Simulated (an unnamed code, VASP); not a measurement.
## BeTe: VASP beside the unnamed code

Aim: how closely do two programs agree when they are given the same cell, functional and k mesh?

Program: the unnamed code. Level of theory: plane waves, with VASP 6.6.1 beside it; band structure at PBE, band structure at r2SCAN and band structure at LDA, spin-orbit coupling. Results are calculated unless marked as measured.

### 1. The structure

It takes space group F-43m (No. 216, cubic). The conventional cell has a = 5.663 Å, b = 5.663 Å, c = 5.663 Å, α = 90.00°, β = 90.00°, γ = 90.00°. Nearest to Te lie 4 Be at 2.45 Å. Nearest to Be lie 4 Te at 2.45 Å. Farther neighbours and most contacts between anions are not listed.

Coordinates:

```cif
data_structure
_symmetry_space_group_name_H-M 'P 1'
_symmetry_Int_Tables_number 1
_cell_length_a 4.0043
_cell_length_b 4.0043
_cell_length_c 4.0043
_cell_angle_alpha 60.000
_cell_angle_beta 60.000
_cell_angle_gamma 60.000
_cell_volume 45.40
loop_
_atom_site_label
_atom_site_type_symbol
_atom_site_fract_x
_atom_site_fract_y
_atom_site_fract_z
_atom_site_occupancy
Te1 Te 0.25000 0.25000 0.25000 1
Be2 Be 0.00000 0.00000 0.00000 1
```

### 2. The unnamed code: band structure, PBE

The unnamed code runs on its default PAW (the set named soft_2) files.

The same path points are solved in both programs, so levels can be compared one by one.

Contents of input.yaml:

```yaml
crystal:
  lattice:
    - [0.0, 2.8314587876, 2.8314587876]
    - [2.8314587876, 0.0, 2.8314587876]
    - [2.8314587876, 2.8314587876, 0.0]
  atoms:
    - { symbol: Te, position: [0.25, 0.25, 0.25] }
    - { symbol: Be, position: [0.0, 0.0, 0.0] }
hamiltonian:
  xc: pbe
  pseudopotentials: { kind: paw }
kpoints:
  mp_grid: { grid: [6, 6, 6] }
  band_path:
    path:
      - [0.0, 0.0, 0.0]
      - [0.16667, 0.0, 0.16667]
      - [0.33333, 0.0, 0.33333]
      - [0.5, 0.0, 0.5]
      - [0.5, 0.08333, 0.58333]
      - [0.5, 0.19444, 0.69444]
      - [0.5, 0.25, 0.75]
      - [0.45833, 0.29167, 0.75]
      - [0.40278, 0.34722, 0.75]
      - [0.375, 0.375, 0.75]
      - [0.20833, 0.20833, 0.41667]
      - [0.08333, 0.08333, 0.16667]
      - [0.0, 0.0, 0.0]
      - [0.22222, 0.22222, 0.22222]
      - [0.38889, 0.38889, 0.38889]
      - [0.51389, 0.47222, 0.51389]
      - [0.55556, 0.38889, 0.55556]
      - [0.61111, 0.27778, 0.61111]
      - [0.61111, 0.25, 0.63889]
      - [0.56944, 0.25, 0.68056]
      - [0.51389, 0.25, 0.73611]
      - [0.5, 0.27778, 0.72222]
      - [0.5, 0.38889, 0.61111]
      - [0.5, 0.47222, 0.52778]
      - [0.48611, 0.48611, 0.52778]
      - [0.43056, 0.43056, 0.63889]
      - [0.38889, 0.38889, 0.72222]
      - [0.59722, 0.19444, 0.59722]
      - [0.55556, 0.11111, 0.55556]
      - [0.5, 0.0, 0.5]
    npoints: 1
scf:
  occupations: { method: gaussian, width: 0.03 }
  n_extra_bands: 7
output:
  forces: true
  stress: true
  eigenvalues: true
  write_density: true
  write_potential: true
  elf: true
  volumetric_format: npy
```

The run is started by

```console
$ dft run input.yaml --threads 2 --pin off --max-ram 4608MiB --backend cpu --events-out ev --progress --plain --runs-dir out
```

Numbers of over 12 decimals in the logs are rounded to 6 here.

Log:

```text
scf.n_extra_bands = 7 over 9 filled bands (N_el = 18.0): the run solves 16 bands
Engine: dft, x86_64-unknown-linux-gnu
Pseudopotentials: kind: paw
Pseudopotential: Te, paw, valence charge 16, recommended cutoff 420 eV (normal), Te.paw
Pseudopotential: Be, paw, valence charge 2, recommended cutoff 420 eV (normal), Be.paw
Functional definition: PBE
  parameter kappa = 0.804
  parameter beta = 0.066725
  exchange = pbe_x(kappa = kappa, mu = beta*pi^2/3)
  correlation = pbe_c(beta = beta)
Crystal: 2 atoms, lattice volume = 45.401 Å³
Basis set: ecut = 420 eV, 893 PW (Γ), exchange–correlation on 54×54×54 points (8 copies of the dense FFT grid, shifted against one another)
Bands: 16, of which v1, the nominal top of the filled ones, is band 9 counted from 1 (8 counted from 0)
Symmetry: 24 space group operations
Space group: F-43m (ITA 216), of the structure as read, at distance tolerance 3.6e-5 Å
k-points: 16 of 216 (time reversal used)
Non-local potential: Te, projectors of the file, l = 0: 2, l = 1: 2, l = 2: 2, l = 3: 2
Non-local potential: Be, projectors of the file, l = 0: 2, l = 1: 2, l = 2: 1
PAW form: soft (Blöchl's): semilocal exchange-correlation on the pseudo side does not see the compensation charge
PAW one-centre angular grid: Te, 590 points (default); XC on 64 Gauss nodes
PAW one-centre angular grid: Be, 110 points (default); XC on 64 Gauss nodes
Initial density: superposition of atomic densities (neutral atoms: chi_scale 0, normalization atom), corrected by the library's trained network
Initial wavefunctions: pseudopotential atomic-orbital guess
Functional: x = pbe(κ = 0.804, μ = 0.219515), c = pbe(β = 0.066725)
SCF iter   1: F=—  HF=-7073.439352 eV  |F-HF|=—  |Δ(HF+E_count)|=         —  Δρ=6.33e-4  dr2=2.86e-4  ethr=1.77e-3  ⟨swp⟩=6.9  Hψ=1591  notcnv=0  defer=4
preconditioner: auto → none  [insulator: Δε(μ)=2.029 eV  Ē_g=12.505 eV  σ=0.030 eV  W_gap=1.00  n_scr=14 (ndim 8)  ℏωp=15.6 eV  f_vac=0.010  D(μ)=0.00/eV (n_scr^D=0)  ε∞_Penn≈2.6]
SCF iter   2: F=—  HF=-7073.439197 eV  |F-HF|=—  |Δ(HF+E_count)|=   1.54e-4  Δρ=4.45e-4  dr2=1.46e-4  ethr=1.59e-6  ⟨swp⟩=2.2  Hψ=555  notcnv=0  defer=16
SCF iter   3: F=—  HF=-7073.439154 eV  |F-HF|=—  |Δ(HF+E_count)|=   4.30e-5  Δρ=2.25e-4  dr2=2.35e-5  ethr=8.13e-7  ⟨swp⟩=2.2  Hψ=276  notcnv=0  defer=16
SCF iter   4: F=—  HF=-7073.439202 eV  |F-HF|=—  |Δ(HF+E_count)|=   4.77e-5  Δρ=1.54e-4  dr2=2.09e-5  ethr=1.30e-7  ⟨swp⟩=2.0  Hψ=357  notcnv=0  defer=16
SCF iter   5: F=—  HF=-7073.439197 eV  |F-HF|=—  |Δ(HF+E_count)|=   4.58e-6  Δρ=9.99e-5  dr2=8.75e-6  ethr=1.16e-7  ⟨swp⟩=1.0  Hψ=213  notcnv=0  defer=16
SCF iter   6: F=—  HF=-7073.439194 eV  |F-HF|=—  |Δ(HF+E_count)|=   3.07e-6  Δρ=3.48e-5  dr2=1.08e-6  ethr=4.86e-8  ⟨swp⟩=2.1  Hψ=273  notcnv=0  defer=16
SCF iter   7: F=—  HF=-7073.439194 eV  |F-HF|=—  |Δ(HF+E_count)|=   3.73e-7  Δρ=1.17e-5  dr2=1.17e-7  ethr=6.00e-9  ⟨swp⟩=2.2  Hψ=271  notcnv=0  defer=16
SCF iter   8: F=-7073.439194 eV  HF=-7073.439194 eV  |F-HF|=1.37e-10  |Δ(HF+E_count)|=   4.70e-8  Δρ=5.12e-7  dr2=1.99e-10  ethr=5.56e-10  ⟨swp⟩=12.0  Hψ=1585  notcnv=0
SCF 1 converged in 8 iterations: F = -7073.439194 eV  dr2 = 1.99e-10
  greatest PAW one-centre occupation: 0.998 electrons in one spin orbital (limit 2), on the Te atom at site 0 (counted from 0), in its partial waves of l = 2
NSCF: frozen V_eff on 30 k-points
SCF converged after 8 iterations
Free energy (F): -7073.439194 eV
Harris-Foulkes:  -7073.439194 eV  (|F-HF|=1.37e-10)
Internal energy: -7073.439194 eV  (E = F + TS)
E sigma→0 (E₀):  -7073.439194 eV
Fermi energy:    8.206093 eV
--- Per-component energies (eV) ---
  E_band       = -271.058355
  E_kinetic    = 199.449333
  E_local      = -1383.297615  (includes V_loc(G=0)·N_el)
  E_nonlocal   = -305.160028
  E_hartree    = 862.371367
  E_xc         = -143.200711
  E_vxc        = -123.918475  (∫ρ·V_xc dr)
  E_paw        = -4722.760139  (= ΣΔE_a)
  E_vpaw       = -382.873661  (= ΣTr[D̂ρ^β])
  E_aug_tail   = -0.000187  (compensation charges beyond the density's cutoff)
  E_ewald      = -1580.841214
  E_smearing   = -0.000000  (= −TS)
  E_closure    = -0.000000  (closes the sum)
  Σ components = -7073.439194   (vs F -7073.439194, Δ=0.00e0)
--- Forces (eV/Å), atoms counted from 1 ---
  atom   1  Te     0.00000000     0.00000000     0.00000000
  atom   2  Be     0.00000000    -0.00000000     0.00000000
  max |Σ_I F_I| component: 3.16e-16 eV/Å
--- Stress (GPa, compression-positive) ---
        0.066713      -0.000000       0.000000
        0.000000       0.066713       0.000000
       -0.000000       0.000000       0.066713
  P = ⅓ Tr σ = 0.0667 GPa (0.667 kbar)
--- Band table (eV; the first three rows and the last of 16) ---
  k-point 0: bands = [... 5 lower, -4.9971, 7.1930, 7.1930, 7.1930, 10.8328, 10.8328, 10.8328, 10.8982, ... 3 higher]
  k-point 1: bands = [... 5 lower, -4.7451, 5.2363, 6.8262, 6.8262, 10.6385, 11.3642, 11.3642, 12.8862, ... 3 higher]
  k-point 2: bands = [... 5 lower, -4.1178, 2.8238, 6.2986, 6.2986, 10.3488, 11.8302, 11.8302, 14.9425, ... 3 higher]
  k-point 15: bands = [... 5 lower, -3.1985, 2.4980, 3.8922, 4.1901, 10.9290, 11.4864, 14.4945, 14.7837, ... 3 higher]
```

Run time: 1.7 s. Hardware: 2 threads of Intel Xeon 6975P-C (Granite Rapids), shared host; peak memory 0.36 GiB.

### 3. VASP: band structure, PBE

The same cell, functional, mesh and smearing now go to VASP, with its own data sets and cutoff.

Lines of VASP's logs that name or quote its potential files are left out.

Contents of INCAR:

```
SYSTEM = BeTe
PREC = Accurate
ENCUT = 350
EDIFF = 1E-06
NELM = 100
ISMEAR = 0
SIGMA = 0.03
LREAL = .FALSE.
ALGO = Normal
GGA = PE
NBANDS = 16
LORBIT = 11
LWAVE = .FALSE.
LCHARG = .FALSE.
KPAR = 4
```

Contents of POSCAR:

```
BeTe
1.0
    0.0000000000      2.8314587876      2.8314587876
    2.8314587876      0.0000000000      2.8314587876
    2.8314587876      2.8314587876      0.0000000000
Te Be
1 1
Direct
    0.2500000000      0.2500000000      0.2500000000
    0.0000000000      0.0000000000      0.0000000000
```

Contents of KPOINTS:

```
Automatic mesh
0
Gamma
6 6 6
0 0 0
```

Contents of KPOINTS_OPT:

```
Line mode
10
Line-mode
Reciprocal
  0.00000000   0.00000000   0.00000000 GAMMA
  0.50000000   0.00000000   0.50000000 X

  0.50000000   0.00000000   0.50000000 X
  0.50000000   0.25000000   0.75000000 W

  0.50000000   0.25000000   0.75000000 W
  0.37500000   0.37500000   0.75000000 K

  0.37500000   0.37500000   0.75000000 K
  0.00000000   0.00000000   0.00000000 GAMMA

  0.00000000   0.00000000   0.00000000 GAMMA
  0.50000000   0.50000000   0.50000000 L

  0.50000000   0.50000000   0.50000000 L
  0.62500000   0.25000000   0.62500000 U

  0.62500000   0.25000000   0.62500000 U
  0.50000000   0.25000000   0.75000000 W

  0.50000000   0.25000000   0.75000000 W
  0.50000000   0.50000000   0.50000000 L

  0.50000000   0.50000000   0.50000000 L
  0.37500000   0.37500000   0.75000000 K

  0.62500000   0.25000000   0.62500000 U
  0.50000000   0.00000000   0.50000000 X
```

The projector-augmented-wave data sets are Te and Be (PBE family, release 64).

The run is started by

```console
$ mpirun -np 4 vasp_std
```

Log:

```text
[banner, memory and clock lines left out]
running    4 mpi-ranks, on    1 nodes
 distrk:  each k-point on    1 cores,    4 groups
 distr:  one band on    1 cores,    1 groups

 POSCAR found type information on POSCAR TeBe
 POSCAR found :  2 types and       2 ions
 LDA part: xc-table for (Slater+PW92), standard interpolation
 POSCAR, INCAR and KPOINTS ok, starting setup
 FFT: planning ... GRIDC
 FFT: planning ... GRID_SOFT
 FFT: planning ... GRID
 WAVECAR not read
 entering main loop
       N       E                     dE             d eps       ncg     rms          rms(c)
DAV:   1     0.140422900516E+02    0.14042E+02   -0.24337E+03   512   0.293E+02
DAV:   2    -0.692591760899E+01   -0.20968E+02   -0.20181E+02   712   0.666E+01
DAV:   3    -0.772939034559E+01   -0.80347E+00   -0.80256E+00   648   0.124E+01
DAV:   4    -0.773878674966E+01   -0.93964E-02   -0.93961E-02   704   0.151E+00
DAV:   5    -0.773898108011E+01   -0.19433E-03   -0.19433E-03   640   0.212E-01    0.402E+00
DAV:   6    -0.764405664514E+01    0.94924E-01   -0.97284E-02   664   0.899E-01    0.241E+00
DAV:   7    -0.761569492287E+01    0.28362E-01   -0.82787E-02   656   0.930E-01    0.459E-01
DAV:   8    -0.761652919200E+01   -0.83427E-03   -0.55111E-03   640   0.306E-01    0.770E-02
DAV:   9    -0.761677576698E+01   -0.24657E-03   -0.32065E-04   608   0.753E-02    0.372E-02
DAV:  10    -0.761685254190E+01   -0.76775E-04   -0.84799E-05   608   0.357E-02    0.169E-02
DAV:  11    -0.761685358367E+01   -0.10418E-05   -0.21221E-06   712   0.625E-03    0.111E-02
DAV:  12    -0.761685611296E+01   -0.25293E-05   -0.50804E-06   544   0.918E-03    0.442E-03
DAV:  13    -0.761685622204E+01   -0.10907E-06   -0.32560E-08   560   0.839E-04
   1 F= -.76168562E+01 E0= -.76168562E+01  d E =-.818567E-12
 Start KPOINTS_OPT (optional k-point list driver)
k-point batch [1-16\100]
       N       E                     dE             ncg
DAV:   1     0.381623416421E+03   -0.20825E+04      512
DAV:   2     0.521255467911E+02   -0.32950E+03      688
DAV:   3     0.392791452270E+02   -0.12846E+02      664
DAV:   4     0.391214105567E+02   -0.15773E+00      704
DAV:   5     0.391184965383E+02   -0.29140E-02      656
DAV:   6     0.391184133838E+02   -0.83155E-04      696
DAV:   7     0.391184107218E+02   -0.26619E-05      680
DAV:   8     0.391184106470E+02   -0.74845E-07      552
[...]
k-point batch [97-100\100]
       N       E                     dE             ncg
DAV:   1     0.288277130682E+04   -0.90187E+03      128
DAV:   2     0.280070248884E+04   -0.82069E+02      192
DAV:   3     0.279803190815E+04   -0.26706E+01      160
DAV:   4     0.279799553612E+04   -0.36372E-01      184
DAV:   5     0.279799482460E+04   -0.71152E-03      176
DAV:   6     0.279799480226E+04   -0.22345E-04      192
DAV:   7     0.279799480149E+04   -0.76888E-06      152
```

OUTCAR, selected parts (step 3):

```text
ion  position               nearest neighbor table
   1  0.250  0.250  0.250-   2 2.45   2 2.45   2 2.45   2 2.45
   2  0.000  0.000  0.000-   1 2.45   1 2.45   1 2.45   1 2.45

  LATTYP: Found a face centered cubic cell.
 ALAT       =     5.6629175752

 Subroutine GETGRP returns: Found 24 space group operations
 (whereof 24 operations were pure point group operations)

The static configuration has the point symmetry T_d .

 Found     16 irreducible k-points:

   k-points           NKPTS =     16   k-points in BZ     NKDIM =     16   number of bands    NBANDS=     16

   dimension x,y,z NGX =    24 NGY =   24 NGZ =   24
   dimension x,y,z NGXF=    48 NGYF=   48 NGZF=   48

   ENCUT  =  350.0 eV  25.72 Ry    5.07 a.u.   6.11  6.11  6.11*2*pi/ulx,y,z

   NELECT =       8.0000    total number of electrons

 k-points in reciprocal lattice and weights: Automatic mesh
   0.00000000  0.00000000  0.00000000       0.005
   0.16666667  0.00000000  0.00000000       0.037
   0.33333333  0.00000000  0.00000000       0.037
   0.50000000  0.00000000  0.00000000       0.019
   0.16666667  0.16666667  0.00000000       0.028
   0.33333333  0.16666667  0.00000000       0.111
   0.50000000  0.16666667  0.00000000       0.111
  -0.33333333  0.16666667  0.00000000       0.111
  -0.16666667  0.16666667  0.00000000       0.056
[...]
-0.33333333  0.33333333  0.16666667       0.111
  -0.33333333  0.50000000  0.16666667       0.056

 average (electrostatic) potential at core
       1 -88.9211       2 -34.9897

 E-fermi :   5.0495

 k-point     1 :       0.0000    0.0000    0.0000
  band No.  band energies     occupation
      1      -7.2734      2.00000
      2       4.9171      2.00000
      3       4.9171      2.00000
      4       4.9171      2.00000
      5       8.5373      0.00000
      6       8.5373      0.00000
      7       8.5373      0.00000
      8       8.6179      0.00000
      9      13.2075      0.00000
    ...

 k-point     2 :       0.1667    0.0000    0.0000
  band No.  band energies     occupation
      1      -7.0209      2.00000
      2       2.9562      2.00000
      3       4.5489      2.00000
      4       4.5489      2.00000
      5       8.3492      0.00000
      6       9.0678      0.00000
      7       9.0678      0.00000
      8      10.6014      0.00000
      9      13.8333      0.00000
    ...

 k-point     3 :       0.3333    0.0000    0.0000
  band No.  band energies     occupation
      1      -6.3922      2.00000
      2       0.5404      2.00000
      3       4.0198      2.00000
      4       4.0198      2.00000
      5       8.0604      0.00000
      6       9.5297      0.00000
      7       9.5297      0.00000
      8      12.6538      0.00000
      9      14.2010      0.00000
    ...

  Total        0.0581750      0.0581750      0.0581750      0.0000000      0.0000000     -0.0000000
  in kB        2.0529856      2.0529856      2.0529856      0.0000000      0.0000000     -0.0000000
  external PRESSURE =       2.0529856 kB  Pullay stress =       0.0000000 kB

  energy-cutoff  :      350.00
  volume of cell :       45.40
      direct lattice vectors                 reciprocal lattice vectors
     0.000000000  2.831458788  2.831458788    -0.176587419  0.176587419  0.176587419
     2.831458788  0.000000000  2.831458788     0.176587419 -0.176587419  0.176587419
     2.831458788  2.831458788  0.000000000     0.176587419  0.176587419 -0.176587419

 POSITION                                       TOTAL-FORCE (eV/Angst)
 -----------------------------------------------------------------------------------
      1.41573      1.41573      1.41573        -0.000000     -0.000000     -0.000000
      0.00000      0.00000      0.00000         0.000000      0.000000      0.000000
 -----------------------------------------------------------------------------------
    total drift:                                0.000000      0.000000      0.000000

  FREE ENERGIE OF THE ION-ELECTRON SYSTEM (eV)
  ---------------------------------------------------
  free  energy   TOTEN  =        -7.6168562220 eV

  energy  without entropy=       -7.6168562220  energy(sigma->0) =       -7.61685622

 total charge
# of ion       s       p       d       tot
------------------------------------------
    1        1.331   2.134   0.032   3.497
    2        0.370   0.556   0.000   0.926
--------------------------------------------------
tot          1.702   2.690   0.032   4.423

[... 3 further parts left out ...]
```

The run ends at a pressure of 0.21 GPa.

### 4. Comparison

Known differences besides the PAW data sets themselves: the data sets hold 18 valence electrons in the unnamed code (default PAW (the set named soft_2) files) and 8 in VASP; the cutoff is 420 eV in the unnamed code and 350 eV in VASP; VASP leaves aspherical gradient terms in its spheres out (LASPH is not set), the unnamed code keeps them. Total energies have different zeros and are not compared.

Both answers:

```tsv
quantity	unnamed code	VASP	difference
pressure (GPa)	0.07	0.21	-0.14
gap over the path points (eV)	2.026	2.012	+0.015
```

Levels at points of the path, from each program's valence-band top (eV; 3 filled, then empty):

```tsv
k (reciprocal lattice)	unnamed code	VASP
0.000 0.000 0.000	0.00 0.00 0.00 3.64 3.64 3.64	0.00 0.00 0.00 3.62 3.62 3.62
0.167 0.000 0.167	-1.68 -0.98 -0.98 3.06 4.95 5.14	-1.68 -0.98 -0.98 3.04 4.93 5.12
0.333 0.000 0.333	-3.93 -2.15 -2.15 2.31 3.52 7.76	-3.93 -2.15 -2.15 2.29 3.50 7.73
0.500 0.000 0.500	-5.02 -2.58 -2.58 2.03 2.70 9.64	-5.03 -2.58 -2.58 2.01 2.69 9.60
0.500 0.083 0.583	-4.93 -2.81 -2.73 2.51 3.15 8.98	-4.94 -2.82 -2.74 2.49 3.13 8.96
0.500 0.194 0.694	-4.61 -3.45 -3.07 4.26 4.77 6.67	-4.62 -3.46 -3.08 4.24 4.74 6.65
0.500 0.250 0.750	-4.51 -3.60 -3.12 5.30 5.54 5.59	-4.51 -3.61 -3.13 5.28 5.52 5.56
0.458 0.292 0.750	-4.56 -3.65 -2.88 4.18 5.44 6.36	-4.57 -3.66 -2.88 4.16 5.41 6.34
0.403 0.347 0.750	-4.66 -3.76 -2.29 2.93 5.29 7.54	-4.67 -3.77 -2.29 2.92 5.26 7.51
0.375 0.375 0.750	-4.67 -3.78 -2.17 2.74 5.27 7.85	-4.68 -3.79 -2.18 2.73 5.25 7.82
```

Among the levels compared (up to four filled and three empty ones at each point), filled levels agree within 9 meV and empty ones within 40 meV.

[end of part 1 of 2]

[Lines on the potential files, build, host, timing and source positions are cut from VASP's logs without a mark.]

[Logs are printed without paths, hosts, clocks, repeated set-up lines and the standing remarks that a program may print on its own settings, such as how far it seeks lower states.]

[Hosts, paths, dates, database ids (printed as entryN), source tags and the programs' standing remarks are cut or masked in the printed files.]
